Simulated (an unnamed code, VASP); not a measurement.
# TiTe2: VASP beside the unnamed code

Aim: how closely do two programs agree when they are given the same cell, functional and k mesh? Of the first pair: The structure shown is the start of the unnamed-code relaxation below; VASP solves that cell, so the two are compared at the walk's first step.

Calculated with the unnamed code; plane waves, with VASP 6.6.1 beside it; r2SCAN.

**1. The structure**

The structure is trigonal, space group P-3m1 (No. 164). Conventional cell: a = 3.782 Å, b = 3.782 Å, c = 6.871 Å, α = 90.00°, β = 90.00°, γ = 120.00°. Ti has 6 Te at 2.76 Å nearest. Te has 3 Ti at 2.76 Å nearest. Farther neighbours and most contacts between anions are not listed.

**2. The unnamed code: relaxation, r2SCAN**

The unnamed code runs on its PAW soft_1 files.

The two programs are compared at the cell with which this relaxation starts, whose forces are those of its first step.

Input file input.yaml:

```yaml
crystal:
  lattice:
    - [3.7824834826, 0.0, 0.0]
    - [-1.8912417413, 3.2757267854, 0.0]
    - [0.0, 0.0, 6.8710039561]
  atoms:
    - { symbol: Ti, position: [0.0, 0.0, 0.0] }
    - { symbol: Te, position: [0.6666666667, 0.3333333333, 0.2459874573] }
    - { symbol: Te, position: [0.3333333333, 0.6666666667, 0.7540125427] }
kpoints:
  mp_grid: { grid: [15, 15, 8] }
hamiltonian:
  xc: r2scan
  pseudopotentials: { kind: paw, paw: { folder: soft_1 } }
scf:
  occupations: { method: methfessel_paxton, width: 0.2 }
output:
  forces: true
  stress: true
  eigenvalues: true
relax:
  adjacent_minimum: "off"
  f_tol: 0.001
  max_steps: 60
  cell: { stress_tol: 0.01, fix: [volume] }
```

Run with:

```console
dft run input.yaml --threads 4 --pin off --max-ram 8192MiB --backend cpu --events-out ev --progress --plain --runs-dir out
```

Numbers of over 12 decimals in the logs are rounded to 6 here.

Output:

```text
Engine: dft, x86_64-unknown-linux-gnu
Pseudopotentials: kind: paw
Pseudopotential: Ti, paw, valence charge 12, recommended cutoff 500 eV (meta_gga), soft_1/Ti.paw
Pseudopotential: Te, paw, valence charge 16, recommended cutoff 500 eV (meta_gga), soft_1/Te.paw
Functional definition: r2SCAN
  parameter k0 = 0.174
  parameter k1 = 0.065
  parameter a1 = 4.9479
  exchange = r2scan_x(k0 = k0, k1 = k1, a1 = a1)
  correlation = r2scan_c
Crystal: 3 atoms, lattice volume = 85.134 Å³
Basis set: ecut = 500 eV, 2125 PW (Γ), exchange–correlation on 120×120×216 points (64 copies of the dense FFT grid, shifted against one another)
Bands: 27, of which v1, the nominal top of the filled ones, is band 22 counted from 1 (21 counted from 0)
Symmetry: 12 space group operations
Space group: P-3m1 (ITA 164), of the structure as read, at distance tolerance 4.4e-5 Å
k-points: 192 of 1800
Non-local potential: Ti, projectors of the file, l = 0: 3, l = 1: 2, l = 2: 3, l = 3: 1
Non-local potential: Te, projectors of the file, l = 0: 2, l = 1: 2, l = 2: 2, l = 3: 1
PAW form: soft (Blöchl's): semilocal exchange-correlation on the pseudo side does not see the compensation charge
PAW frozen core: Ti, regenerated for the run's functional (the file was generated under x = pbe(κ = 0.804, μ = 0.219515), c = pbe(β = 0.066725))
PAW frozen core: Te, regenerated for the run's functional (the file was generated under x = pbe(κ = 0.804, μ = 0.219515), c = pbe(β = 0.066725))
PAW one-centre angular grid: Ti, 590 points (default); XC on 160 Gauss nodes
PAW one-centre angular grid: Te, 590 points (default); XC on 160 Gauss nodes
Initial density: superposition of atomic densities (chi_scale 0.1, normalization cell, long waves kept (reshape's long-wave potential 0.07 eV rms))
Initial wavefunctions: pseudopotential atomic-orbital guess
Functional: x = r2scan, c = r2scan; τ floored in thin density (d = 2e-4 eV/Å³)
SCF iter   1: F=—  HF=-16498.278091 eV  |F-HF|=—  |Δ(HF+E_count)|=         —  Δρ=8.79e-2  dr2=2.17e1  dr2_τ=2.51e-1  ethr=3.10e-3  ⟨swp⟩=6.0  Hψ=22365  notcnv=0
preconditioner: auto → LDOS  [metal: Δε(μ)=0.005 eV  Ē_g=5.935 eV  σ=0.200 eV  W_gap=0.02  n_scr=22 (ndim 8)  ℏωp=16.1 eV  f_vac=0.018  D(μ)=2.51/eV (n_scr^D=22)  β→1.0]
SCF iter   2: F=—  HF=-16497.064810 eV  |F-HF|=—  |Δ(HF+E_count)|=    1.21e0  S|Δr|=    0.00e0  Δρ=4.50e-2  dr2=4.34e0  dr2_τ=3.94e-1  ethr=3.10e-3  ⟨swp⟩=3.9  Hψ=12751  notcnv=0  defer=2
SCF iter   3: F=—  HF=-16496.725370 eV  |F-HF|=—  |Δ(HF+E_count)|=   3.39e-1  S|Δr|=    0.00e0  Δρ=1.71e-2  dr2=5.16e-1  dr2_τ=1.46e-2  ethr=3.10e-3  ⟨swp⟩=3.0  Hψ=9147  notcnv=0  defer=2
SCF iter   4: F=—  HF=-16496.674092 eV  |F-HF|=—  |Δ(HF+E_count)|=   5.13e-2  S|Δr|=    0.00e0  Δρ=4.55e-3  dr2=3.85e-2  dr2_τ=3.17e-4  ethr=1.17e-3  ⟨swp⟩=2.0  Hψ=6437  notcnv=0  defer=7
[...]
SCF iter   3: F=—  HF=-16496.675118 eV  |F-HF|=—  |Δ(HF+E_count)|=   2.80e-9  S|Δr|=    0.00e0  Δρ=7.67e-7  dr2=3.93e-10  dr2_τ=3.45e-11  ethr=1.45e-11  ⟨swp⟩=2.0  Hψ=9221  notcnv=0
SCF iter   4: F=—  HF=-16496.675118 eV  |F-HF|=—  |Δ(HF+E_count)|=  3.27e-10  S|Δr|=    0.00e0  Δρ=2.66e-7  dr2=1.33e-10  dr2_τ=2.66e-12  ethr=1.00e-12  ⟨swp⟩=2.0  Hψ=9228  notcnv=0
SCF iter   5: F=—  HF=-16496.675118 eV  |F-HF|=—  |Δ(HF+E_count)|=  1.82e-11  S|Δr|=    0.00e0  Δρ=9.57e-8  dr2=8.15e-12  dr2_τ=8.06e-13  ethr=1.00e-12  ⟨swp⟩=1.0  Hψ=5184  notcnv=0
SCF iter   6: F=-16496.675118 eV  HF=-16496.675118 eV  |F-HF|=1.09e-11  |Δ(HF+E_count)|=  7.28e-12  S|Δr|=    0.00e0  Δρ=2.04e-8  dr2=2.72e-13  dr2_τ=5.07e-14  ethr=1.00e-12  ⟨swp⟩=5.7  Hψ=23820  notcnv=0
SCF 6 converged in 6 iterations: F = -16496.675118 eV  dr2 = 2.72e-13
relax step   6: F+E_penalty+E_count = -16496.67511803 eV  Δ(F+E_penalty+E_count) = -2.499e-6 eV  max|allowed force component| = 1.275e-4 eV/Å  Δτ_max = 0.0000 Å  P = +0.237 GPa  Ω = 85.134 Å³  fix = [volume]  reactions: volume +0.237 GPa  stress off target by 3.29e-3 GPa on what of the cell is left free  SCF on the basis re-selected at this cell (its energy is not comparable with the rows above)  (6 SCF iters)
basis re-selected at this cell: Δ(F+E_penalty+E_count) = -2.499e-6 eV, ΔP = +0.000 GPa vs the last step (what re-selecting the basis moved, of the pressure what is left beyond the Pulay correction that the steps carried, after the strain that the cell walked since its last selection, with what the two solves' SCF thresholds leave and, on support functions, any second-order correction that the steps lacked; it is no measure of the basis error at this ecutwfc). The dense FFT grid was sized anew with the basis: this SCF ran on 30×30×50 points, the steps before it on 30×30×54, so part of this shift can come from that change (see relax.cell in the input reference). [rest of the remark cut]
SCF converged after 6 iterations
Stability not checked: this state was not tested for a lower state beside it, because cold or Methfessel-Paxton smearing, or corrected tetrahedra, fill the levels in a way that the test cannot read (fill_not_monotonic; see scf.lower_state_search)
Free energy (F): -16496.675118 eV
Harris-Foulkes:  -16496.675118 eV  (|F-HF|=1.09e-11)
Internal energy: -16496.676116 eV  (E = F + TS)
E sigma→0 (E₀):  -16496.675368 eV
Entropy (-TS):   0.000998 eV (0.333 meV/atom)
Fermi energy:    9.343479 eV
--- Per-component energies (eV) ---
  E_band       = -745.268593
  E_kinetic    = 623.048795
  E_local      = -4564.169490  (includes V_loc(G=0)·N_el)
  E_nonlocal   = 192.401245
  E_hartree    = 2177.965527
  E_xc         = -338.190068
  E_vxc        = -377.117056  (∫ρ·V_xc dr)
  E_paw        = -10443.408127  (= ΣΔE_a)
  E_vpaw       = -998.539254  (= ΣTr[D̂ρ^β])
  E_aug_tail   = 0.000020  (compensation charges beyond the density's cutoff)
  E_vtau       = 23.176087  (kinetic-family band-sum trace: ∫τ·v_τ [+ j·A + Jᵃ·Aᵃ] dr)
  E_ewald      = -4144.640310
  E_core_change = 0.316291  (= ΣΔE_core)
  E_smearing   = 0.000998  (= −TS)
  E_closure    = 0.000000  (closes the sum)
  Σ components = -16496.675118   (vs F -16496.675118, Δ=0.00e0)
--- Forces (eV/Å), atoms counted from 1 ---
  atom   1  Ti     0.00000000     0.00000000     0.00000000
  atom   2  Te     0.00000000     0.00000000     0.00012750
  atom   3  Te     0.00000000    -0.00000000    -0.00012750
  max |Σ_I F_I| component: 1.84e-30 eV/Å
--- Stress (GPa, compression-positive) ---
        0.238467       0.000000       0.000000
       -0.000000       0.238467       0.000000
        0.000000       0.000000       0.233532
  P = ⅓ Tr σ = 0.2368 GPa (2.368 kbar)
--- Band table (eV; the first three rows and the last of 192) ---
  k-point 0: bands = [... 18 lower, 7.3822, 9.3003, 9.6875, 9.6875, 9.7881, 10.2255, 10.2255, 12.5167, ... 1 higher]
  k-point 1: bands = [... 18 lower, 7.3873, 8.8456, 9.6868, 9.6868, 10.0184, 10.1990, 10.1990, 12.5534, ... 1 higher]
  k-point 2: bands = [... 18 lower, 7.4000, 8.0710, 9.6851, 9.6851, 10.1371, 10.1371, 10.2211, 12.6408, ... 1 higher]
  k-point 191: bands = [... 18 lower, 5.3140, 6.1271, 7.3033, 7.3033, 10.3721, 10.4208, 10.4208, 12.0855, ... 1 higher]
--- Relaxed structure (5 steps of the walk, 4 accepted, 1 SCFs on fresh bases) ---
  F+E_penalty+E_count = -16496.67511803 eV   max|allowed force component| = 1.275e-4 eV/Å   (the final SCF, on the basis selected at the relaxed cell)
  cell:  # Å, volume = 85.1344 Å³
    - [3.797482, 0.0, 0.0]
    - [-1.898741, 3.288716, 0.0]
    - [0.0, 0.0, 6.816836]
  atoms:
    - { symbol: Ti, position: [0, 0, -1.735732357824155e-19] }
    - { symbol: Te, position: [0.666667, 0.333333, 0.249009] }
    - { symbol: Te, position: [0.333333, 0.666667, 0.750991] }
```

It took 44 s on 4 threads of AMD EPYC 9B14 (Zen 4), shared host; peak memory 1 GiB.

In the SCF lines HF is the Harris–Foulkes energy and dr2 the Hartree energy of the density residual, in eV; the loop may stop once dr2 is under the threshold and the program's other checks hold. Hψ counts applications of the Hamiltonian.

**3. VASP: single point, r2SCAN, start cell, pair 1**

The same cell, functional, mesh and smearing now go to VASP, with its own data sets.

Lines of VASP's logs that name or quote its potential files are left out.

Input file INCAR:

```
SYSTEM = TiTe2
PREC = Accurate
ENCUT = 440
EDIFF = 1E-06
NELM = 120
ISMEAR = 1
SIGMA = 0.2
LREAL = .FALSE.
ALGO = Normal
METAGGA = R2SCAN
LASPH = .TRUE.
NBANDS = 18
LORBIT = 11
LWAVE = .FALSE.
LCHARG = .FALSE.
ISIF = 2
GGA_COMPAT = .FALSE.
LMIXTAU = .TRUE.
KPAR = 2
```

Input file POSCAR:

```
TiTe2
1.0
    3.7824830000      0.0000000000      0.0000000000
   -1.8912420000      3.2757270000      0.0000000000
    0.0000000000      0.0000000000      6.8710040000
Ti Te
1 2
Direct
    0.0000000000      0.0000000000      0.0000000000
    0.6666666667      0.3333333333      0.2459874860
    0.3333333333      0.6666666667      0.7540125140
```

Input file KPOINTS:

```
Automatic mesh
0
Gamma
15 15 8
0 0 0
```

Potentials, in the order of the species: Ti_sv and Te (PBE family, release 64).

Run with:

```console
mpirun -np 2 vasp_std
```

Output:

```text
[banner, memory and clock lines left out]
running    2 mpi-ranks, on    1 nodes
 distrk:  each k-point on    1 cores,    2 groups
 distr:  one band on    1 cores,    1 groups

 POSCAR found type information on POSCAR TiTe
 POSCAR found :  2 types and       3 ions
|                                                                             |
|               ----> ADVICE to this user running VASP <----                  |
|                                                                             |
|     You enforced a specific xc type in the INCAR file but a different       |
|     [... a line on the potential file left out ...]
|     I HOPE YOU KNOW WHAT YOU ARE DOING!                                     |
|                                                                             |

 LDA part: xc-table for (None), standard interpolation
 POSCAR, INCAR and KPOINTS ok, starting setup
 FFT: planning ... GRIDC
 FFT: planning ... GRID_SOFT
 FFT: planning ... GRID
 WAVECAR not read
 entering main loop
       N       E                     dE             d eps       ncg     rms          rms(c)
DAV:   1     0.116173230636E+03    0.11617E+03   -0.10160E+04  6912   0.112E+03
DAV:   2    -0.577361817647E+02   -0.17391E+03   -0.17022E+03  7668   0.296E+02
DAV:   3    -0.727054859431E+02   -0.14969E+02   -0.14611E+02 10980   0.832E+01
DAV:   4    -0.731923518681E+02   -0.48687E+00   -0.48478E+00  9050   0.142E+01
DAV:   5    -0.732145599817E+02   -0.22208E-01   -0.22194E-01 10546   0.275E+00    0.125E+01
DAV:   6    -0.698196018491E+02    0.33950E+01   -0.32546E+01  8270   0.483E+01    0.117E+01
DAV:   7    -0.674801836163E+02    0.23394E+01   -0.22151E+01  8820   0.285E+01    0.574E+00
DAV:   8    -0.656386501244E+02    0.18415E+01   -0.20607E+00  7442   0.101E+01    0.187E+00
DAV:   9    -0.661522813778E+02   -0.51363E+00   -0.96890E-01  7438   0.640E+00    0.215E+00
DAV:  10    -0.659776530195E+02    0.17463E+00   -0.43262E-01  7332   0.448E+00    0.826E-01
DAV:  11    -0.662769034319E+02   -0.29925E+00   -0.23991E-01  7234   0.386E+00    0.453E-01
DAV:  12    -0.662791117151E+02   -0.22083E-02   -0.75142E-03  7638   0.919E-01    0.199E-01
DAV:  13    -0.662804706186E+02   -0.13589E-02   -0.13660E-03  8116   0.285E-01    0.137E-01
DAV:  14    -0.662807593748E+02   -0.28876E-03   -0.57954E-04  7666   0.209E-01    0.659E-02
DAV:  15    -0.662811499677E+02   -0.39059E-03   -0.67550E-04  7444   0.235E-01    0.267E-02
DAV:  16    -0.662812585102E+02   -0.10854E-03   -0.11084E-04  7506   0.105E-01    0.197E-02
DAV:  17    -0.662812641683E+02   -0.56581E-05   -0.93886E-06  7756   0.250E-02    0.119E-02
DAV:  18    -0.662812661467E+02   -0.19784E-05   -0.10424E-05  7594   0.245E-02    0.598E-03
DAV:  19    -0.662812638027E+02    0.23440E-05   -0.53098E-07  4218   0.722E-03    0.404E-03
DAV:  20    -0.662812658393E+02   -0.20366E-05   -0.67623E-07  4094   0.722E-03    0.230E-03
DAV:  21    -0.662812658885E+02   -0.49258E-07   -0.14018E-07  3962   0.340E-03
   1 F= -.66281266E+02 E0= -.66281614E+02  d E =0.104495E-02
```

(Continued in part 2 of 2.)

[Lines on the potential files, build, host, timing and source positions are cut from VASP's logs without a mark.]

[Logs are printed without paths, hosts, clocks, repeated set-up lines and the standing remarks that a program may print on its own settings, such as how far it seeks lower states.]

[Hosts, paths, dates, database ids (printed as entryN), source tags and the programs' standing remarks are cut or masked in the printed files.]

[VASP runs that did not converge can be left out without a line of their own.]
